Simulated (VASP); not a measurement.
Ge2W:

```
CELL_PARAMETERS angstrom
-1.66000 1.66000 4.09600
1.66000 -1.66000 4.09600
1.66000 1.66000 -4.09600
ATOMIC_POSITIONS crystal
Ge 0.33330 0.33330 0.00000
Ge 0.66670 0.66670 0.00000
W 0.00000 0.00000 0.00000
```

* Program: VASP 6.6.1
* Task: relaxation of cell and atoms
* Functional: PBE
* Potentials or basis: VASP PAW PBE potentials, release 64 (Ge_d, W_sv)
* Cutoff: 520 eV
* k mesh: 15 × 15 × 15
* Occupations: gaussian, width 0.1 eV
* Spin: no spin polarisation

At the start: pressure 4.4 GPa; volume 15.05 Å³/atom.

Question: How do energy, volume and symmetry change on relaxing?

Answer: Over 7 steps the energy falls by 12.2 meV/atom and the volume is 15.47 Å³/atom (+2.8 %); space group I4/mmm (No. 139, to 0.05 Å).

Step by step:
```csv
step,energy change (eV),largest force (eV/Å),pressure (GPa),volume (Å³)
1,0.0000,0.5776,4.44,45.15
2,-0.0073,0.2120,-5.46,47.93
3,-0.0283,0.3626,-1.31,46.61
4,-0.0364,0.0265,0.15,46.36
5,-0.0365,0.0004,0.06,46.37
6,-0.0366,0.0008,-0.06,46.40
7,-0.0366,0.0010,0.04,46.40
```

Final structure:
```
Ge W
1.0
    -1.67258    1.67258    4.14633
     1.67258   -1.67258    4.14633
     1.67258    1.67258   -4.14633
Ge W
2 1
Direct
  0.33756 0.33756 0.00000
  0.66244 0.66244 0.00000
  0.00000 0.00000 0.00000
```

Timing: the PBE cell relaxation behind this (3 atoms in its input) took 31 min of wall time on one MPI rank of Intel Xeon Platinum 8175M (Skylake/Cascade Lake). Command: `mpirun -np 1 vasp_std > vasp.out`. The host was shared with other jobs, which can slow a run.
